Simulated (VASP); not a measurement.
# EuGa4 (I4/mmm) in VASP: single point with LDA

Aim: the single point of EuGa4 with LDA.

Program: VASP 6.6.1. These are calculated values, not measurements. Logs are shortened: lines on timing, memory, paths and dates and some standing lists are left out, and cuts for length are marked.

## (1) The cell of the first run

Symmetry: I4/mmm, No. 139, tetragonal system. Conventional cell: a = 4.276 Å, b = 4.276 Å, c = 10.297 Å, α = 90.00°, β = 90.00°, γ = 90.00°. Within 4.3 Å of Eu (site symmetry 4/mmm) lie 18 Ga at 3.25 to 3.95 Å and 4 Eu at 4.28 Å. Within 3.4 Å of Ga (site symmetry -4m2) lie 8 Ga at 2.54 to 3.02 Å and 4 Eu at 3.35 Å. Within 3.2 Å of Ga (site symmetry 4mm) lie 5 Ga at 2.40 to 2.54 Å.

## (2) Single point, LDA, collinear spin, ferromagnetic start

File INCAR:

```
ALGO     = Normal         # electronic algorithm
EDIFF    = 1E-7           # SCF threshold, eV
ENCUT    = 520            # plane-wave cutoff, eV
GGA      = CA             # functional
ISIF     = 2              # what is computed and relaxed
ISMEAR   = -1             # smearing method
ISPIN    = 2              # spin polarisation
KPAR     = 4            
LASPH    = T              # aspherical terms in the spheres
LCHARG   = T              # write CHGCAR
LMAXMIX  = 6              # l up to which the mixer works
LORBIT   = 11             # projections on sites
LREAL    = F              # projectors in reciprocal space
LVHAR    = T            
LWAVE    = F              # write WAVECAR
MAGMOM   = 6 0 0 0 0      # initial moments
NBANDS   = 46             # bands
NELM     = 150            # most SCF steps
PREC     = Accurate       # precision mode
SIGMA    = 0.1            # smearing width, eV
```

File KPOINTS:

```
k-points
0
Gamma
  11 11 11
```

File POSCAR:

```
EuGa4
1.0
   -2.1379920205      2.1379920205      5.1486010102
    2.1379920205     -2.1379920205      5.1486010102
    2.1379920205      2.1379920205     -5.1486010102
Eu Ga
1 4
Direct
    0.0000000000      0.0000000000      0.0000000000
    0.7500000000      0.2500000000      0.5000000000
    0.2500000000      0.7500000000      0.5000000000
    0.3833531856      0.3833531856      0.0000000000
    0.6166468144      0.6166468144      0.0000000000
```

Potentials or basis: VASP PAW PBE potentials, release 64 (Eu, Ga_d).

Run with:

```
$ cat potpaw_PBE.64/Eu/POTCAR potpaw_PBE.64/Ga_d/POTCAR > POTCAR
$ mpirun -np 4 vasp_std > vasp.out
```

OUTCAR:

```text
EDIFF = 1E-7
   ENCUT = 520
   GGA = CA
   ISIF = 2
   ISMEAR = -1
   ISPIN = 2
   LASPH = T
   LORBIT = 11
   LREAL = F
   NELM = 150
   PREC = Accurate

 ion  position               nearest neighbor table
   1  0.000  0.000  0.000-
   2  0.750  0.250  0.500-   4 2.54   5 2.54   4 2.54   5 2.54
   3  0.250  0.750  0.500-   4 2.54   5 2.54   4 2.54   5 2.54
   4  0.383  0.383  0.000-   5 2.40   3 2.54   2 2.54   3 2.54   2 2.54
   5  0.617  0.617  0.000-   4 2.40   2 2.54   3 2.54   2 2.54   3 2.54

  LATTYP: Found a body centered tetragonal cell.
 ALAT       =     4.2759840410
 C/A-ratio  =     2.4081479074

  Lattice vectors:

 A1 = (  -2.1379920205,   2.1379920205,   5.1486010102)
 A2 = (   2.1379920205,  -2.1379920205,   5.1486010102)
 A3 = (   2.1379920205,   2.1379920205,  -5.1486010102)

Analysis of symmetry for initial positions (statically):
=====================================================================
 Subroutine PRICEL returns:
 Original cell was already a primitive cell.

 Routine SETGRP: Setting up the symmetry group for a
 body centered tetragonal supercell.

 Subroutine GETGRP returns: Found 16 space group operations
 (whereof 16 operations were pure point group operations)
 out of a pool of 16 trial point group operations.

The static configuration has the point symmetry D_4h.

Analysis of symmetry for dynamics (positions and initial velocities):
=====================================================================
 Subroutine PRICEL returns:
 Original cell was already a primitive cell.

 Routine SETGRP: Setting up the symmetry group for a
 body centered tetragonal supercell.

 Subroutine GETGRP returns: Found 16 space group operations
 (whereof 16 operations were pure point group operations)
 out of a pool of 16 trial point group operations.

The dynamic configuration has the point symmetry D_4h.

Analysis of structural, dynamic, and magnetic symmetry:
=====================================================================
 Subroutine PRICEL returns:
 Original cell was already a primitive cell.

 Routine SETGRP: Setting up the symmetry group for a
 body centered tetragonal supercell.

 Subroutine GETGRP returns: Found 16 space group operations
 (whereof 16 operations were pure point group operations)
 out of a pool of 16 trial point group operations.

The overall configuration has the point symmetry D_4h.

 Subroutine INISYM returns: Found 16 space group operations
 (whereof 16 operations are pure point group operations),
 and found     1 'primitive' translations

----------------------------------------------------------------------------------------

                                     Primitive cell

  volume of cell :      94.1372

  direct lattice vectors                    reciprocal lattice vectors
    -2.137992021  2.137992021  5.148601010     0.000000000  0.233864297  0.097113759
     2.137992021 -2.137992021  5.148601010     0.233864297  0.000000000  0.097113759
     2.137992021  2.137992021 -5.148601010     0.233864297  0.233864297  0.000000000

  length of vectors
     5.970771485  5.970771485  5.970771485     0.253226364  0.253226364  0.330734060

  position of ions in fractional coordinates (direct lattice)
     0.000000000  0.000000000  0.000000000
     0.750000000  0.250000000  0.500000000
     0.250000000  0.750000000  0.500000000
     0.383353186  0.383353186  0.000000000
     0.616646814  0.616646814  0.000000000

  ion indices of the primitive-cell ions
   primitive index   ion index
                 1           1
                 2           2
                 3           3
                 4           4
                 5           5

----------------------------------------------------------------------------------------

 KPOINTS: k-points

Automatic generation of k-mesh.
 Grid dimensions read from file:
 generate k-points for:   11   11   11

 Generating k-lattice:

  Cartesian coordinates                     Fractional coordinates (reciprocal lattice)
     0.000000000  0.021260391  0.008828524     0.090909091  0.000000000  0.000000000
     0.021260391  0.000000000  0.008828524     0.000000000  0.090909091  0.000000000
     0.021260391  0.021260391  0.000000000     0.000000000  0.000000000  0.090909091

  Length of vectors
     0.023020579  0.023020579  0.030066733

  Shift w.r.t. Gamma in fractional coordinates (k-lattice)
     0.000000000  0.000000000  0.000000000

 Subroutine IBZKPT returns following result:
 ===========================================

 Found    126 irreducible k-points:

 Following reciprocal coordinates:
            Coordinates               Weight
  0.000000  0.000000  0.000000      1.000000
  0.090909  0.000000  0.000000      8.000000
  0.181818  0.000000  0.000000      8.000000
  0.272727  0.000000 -0.000000      8.000000
  0.363636  0.000000  0.000000      8.000000
  0.454545  0.000000  0.000000      8.000000
[... 16 lines left out ...]
 -0.272727  0.181818 -0.000000     16.000000
 -0.181818  0.181818  0.000000      4.000000
 [... further k-points ...]
   k-points           NKPTS =    126   k-points in BZ     NKDIM =    126   number of bands    NBANDS=     46
   number of dos      NEDOS =    301   number of ions     NIONS =      5
   total plane-waves  NPLWV = 110592
   dimension x,y,z NGX =    48 NGY =   48 NGZ =   48
   dimension x,y,z NGXF=    96 NGYF=   96 NGZF=   96
   ions per type =               1   4
   NGX,Y,Z   is equivalent  to a cutoff of  13.36, 13.36, 13.36 a.u.
   NGXF,Y,Z  is equivalent  to a cutoff of  26.73, 26.73, 26.73 a.u.
 SYSTEM =  unknown system
   PREC   = accura    normal or accurate (medium, high low for compatibility)
   ISTART =      0    job   : 0-new  1-cont  2-samecut
   ICHARG =      2    charge: 1-file 2-atom 10-const
   ISPIN  =      2    spin polarized calculation?
   LNONCOLLINEAR =      F non collinear calculations
   LSORBIT =      F    spin-orbit coupling
   LASPH  =      T    aspherical Exc in radial PAW
   ENCUT  =  520.0 eV  38.22 Ry    6.18 a.u.  11.10 11.10 11.10*2*pi/ulx,y,z
   NELM   =    150;   NELMIN=  2; NELMDL= -5     # of ELM steps
   EDIFF  = 0.1E-06   stopping-criterion for ELM
   LREAL  =      F    real-space projection
   EDIFFG = 0.1E-05   stopping-criterion for IOM
   NSW    =      0    number of steps for IOM
   IBRION =     -1    ionic relax: 0-MD 1-quasi-New 2-CG
   NFREE  =      0    steps in history (QN), initial steepest desc. (CG)
   ISIF   =      2    stress and relaxation
   ISYM   =      2    0-nonsym 1-usesym 2-fastsym
   POTIM  = 0.5000    time-step for ionic-motion
   TEBEG  =    0.0;   TEEND  =   0.0 temperature during run
   PSTRESS=    0.0 pullay stress
   NELECT =      69.0000    total number of electrons
   NUPDOWN=      -1.0000    fix difference up-down
   EMIN   =  10.00;   EMAX   =-10.00  energy-range for DOS
   EFERMI =   0.00;   METHOD = LEGACY
   ISMEAR =    -1;   SIGMA  =   0.10  broadening in eV -4-tet -1-fermi 0-gaus
   EFERMI_NEDOS =   21; number of points for ismear=-14 and -15
   IALGO  =     38    algorithm
   IMIX   =      4    mixing-type and parameters
     AMIX     =   0.40;   BMIX     =  1.00
     AMIX_MAG =   1.60;   BMIX_MAG =  1.00
  volume/ion in A,a.u.               =      18.83       127.05
  Fermi-wavevector in a.u.,A,eV,Ry     =   1.476060  2.789349 29.643743  2.178754
  Thomas-Fermi vector in A             =   2.590633
   LORBIT       =     11    0 simple, 1 ext, 2 COOP (PROOUT), +10 PAW based schemes
   GGA     = CA    functional components
   LHFCALC =     F    Hartree Fock is set to
   AEXX    =    0.0000 exact exchange contribution
   IVDW    =     0    specifies the selected vdW correction
   LEPSILON=     F    determine dielectric tensor
   LRPA    =     F    only Hartree local field effects (RPA)
 spin polarized calculation
  energy-cutoff  :      520.00
  volume of cell :       94.14
 maximum number of plane-waves:      2551
 NGX is ok and might be reduce to    48
   NGX = 23   NGY = 23   NGZ = 23

 number of electron      69.0000007 magnetization       6.8245378

 Free energy of the ion-electron system (eV)
  ---------------------------------------------------
  ext. energy  EPLUGINS =         0.00000000
  ---------------------------------------------------
  free energy    TOTEN  =       -28.55145082 eV

  energy without entropy =      -28.47564234  energy(sigma->0) =      -28.51354658

 E-fermi :   5.7259     XC(G=0): -11.6333

 val. band max:        5.7256588198   @ k =  -0.1818  -0.2727   0.0909
 cond. band min:       5.7334022203   @ k =  -0.3636  -0.3636   0.1818
 fundamental gap:      0.0077434005
 Fermi energy:         5.7259085260

 spin component 1

 k-point     1 :       0.0000    0.0000    0.0000
  band No.  band energies     occupation
      1     -35.5045      1.00000
      2     -14.4902      1.00000
      3     -14.3884      1.00000
      4     -14.3884      1.00000
      5      -9.7597      1.00000
      6      -9.7133      1.00000
[... 38 lines left out ...]
     45      10.2356      0.00000
     46      10.2356      0.00000

 k-point     2 :       0.0909    0.0000    0.0000
  band No.  band energies     occupation
      1     -35.5042      1.00000
      2     -14.4894      1.00000
      3     -14.3995      1.00000
      4     -14.3877      1.00000
      5      -9.7606      1.00000
      6      -9.7099      1.00000
[... 1070 lines left out ...]
 k-point    24 :      -0.1818    0.1818    0.0000
  band No.  band energies     occupation
      1     -35.5024      1.00000
      2     -14.4816      1.00000
      3     -14.4296      1.00000
      4     -14.4196      1.00000
      5      -9.7648      1.00000
      6      -9.6931      1.00000
[... 38 lines left out ...]
     45      10.1119      0.00000
     46      10.7721      0.00000

 [... further k-points ...]

 spin component 2

 k-point     1 :       0.0000    0.0000    0.0000
  band No.  band energies     occupation
      1     -32.7418      1.00000
      2     -12.4704      1.00000
      3     -12.3473      1.00000
      4     -12.3473      1.00000
      5      -9.7641      1.00000
      6      -9.7161      1.00000
[... 38 lines left out ...]
     45      11.0430      0.00000
     46      11.0430      0.00000

 k-point     2 :       0.0909    0.0000    0.0000
  band No.  band energies     occupation
      1     -32.7413      1.00000
      2     -12.4694      1.00000
      3     -12.3632      1.00000
      4     -12.3466      1.00000
      5      -9.7648      1.00000
      6      -9.7124      1.00000
[... 1070 lines left out ...]
 k-point    24 :      -0.1818    0.1818    0.0000
  band No.  band energies     occupation
      1     -32.7388      1.00000
      2     -12.4578      1.00000
      3     -12.4095      1.00000
      4     -12.3896      1.00000
      5      -9.7686      1.00000
      6      -9.6962      1.00000
[... 38 lines left out ...]
     45      10.8526      0.00000
     46      11.3410      0.00000

 [... further k-points ...]
[... 5 lines left out ...]
  --------------------------------------------------------------------------------------
  -------------------------------------------------------------------------------------
  Total       -0.0104532     -0.0104532     -0.0406398      0.0000000      0.0000000      0.0000000
  in kB       -0.1779089     -0.1779089     -0.6916729      0.0000000      0.0000000      0.0000000
  external PRESSURE =      -0.3491636 kB  Pullay stress =       0.0000000 kB

 VOLUME and BASIS-vectors are now :
 -----------------------------------------------------------------------------
  energy-cutoff  :      520.00
  volume of cell :       94.14
      direct lattice vectors                 reciprocal lattice vectors
    -2.137992021  2.137992021  5.148601010     0.000000000  0.233864297  0.097113759
     2.137992021 -2.137992021  5.148601010     0.233864297  0.000000000  0.097113759
     2.137992021  2.137992021 -5.148601010     0.233864297  0.233864297  0.000000000

 POSITION                                       TOTAL-FORCE (eV/Angst)
 -----------------------------------------------------------------------------------
      0.00000      0.00000      0.00000        -0.000000     -0.000000     -0.000000
      0.00000      2.13799      2.57430        -0.000000     -0.000000     -0.000000
      2.13799      0.00000      2.57430        -0.000000     -0.000000     -0.000000
      0.00000      0.00000      3.94747         0.000000      0.000000      0.007020
      0.00000      0.00000      6.34974        -0.000000     -0.000000     -0.007020
 -----------------------------------------------------------------------------------
    total drift:                                0.000000     -0.000000      0.000000

  FREE ENERGIE OF THE ION-ELECTRON SYSTEM (eV)
  ---------------------------------------------------
  free  energy   TOTEN  =       -28.5514508178 eV

  energy  without entropy=      -28.4756423432  energy(sigma->0) =      -28.51354658

 total charge

# of ion       s       p       d       f       tot
--------------------------------------------------
    1        2.024   5.673   0.413   6.590  14.700
    2        0.946   0.796   9.970   0.000  11.713
    3        0.946   0.796   9.970   0.000  11.713
    4        0.919   0.907   9.968   0.000  11.794
    5        0.919   0.907   9.968   0.000  11.794
--------------------------------------------------
tot          5.754   9.079  40.289   6.590  61.712

 magnetization (x)

# of ion       s       p       d       f       tot
--------------------------------------------------
    1       -0.008  -0.085   0.082   6.552   6.541
    2       -0.008  -0.008   0.002   0.000  -0.015
    3       -0.008  -0.008   0.002   0.000  -0.015
    4       -0.004  -0.014   0.003   0.000  -0.016
    5       -0.004  -0.014   0.003   0.000  -0.016
--------------------------------------------------
tot         -0.033  -0.131   0.091   6.552   6.479
```

It took 29 min on 4 MPI ranks of AMD EPYC 7R43 (Zen 3), shared host; peak memory 0.84 GiB.

What came out:

```yaml
Free_energy: -28.5515 eV
Pressure: 0.0 GPa
Largest_force: 0.007 eV/Å
Net_moment: 6.82 μB per cell
Site_moments: Eu +6.54; Ga -0.01, -0.02 μB
Valence_electrons_inside_the_program's_atomic_spheres: Eu 14.70; Ga 11.71, 11.79
```

Forces on the atoms (eV/Å):
```
Eu   0.000  0.000  0.000
Ga   0.000  0.000  0.000
Ga   0.000  0.000  0.000
Ga   0.000  0.000  0.007
Ga   0.000  0.000 -0.007
```

Caveat: the PAW data sets were made with another functional, which shifts forces and pressure a little; spin-orbit coupling is left out, which moves the levels of the heavy elements; without U or exact exchange the f levels are misplaced, which can shift volumes.
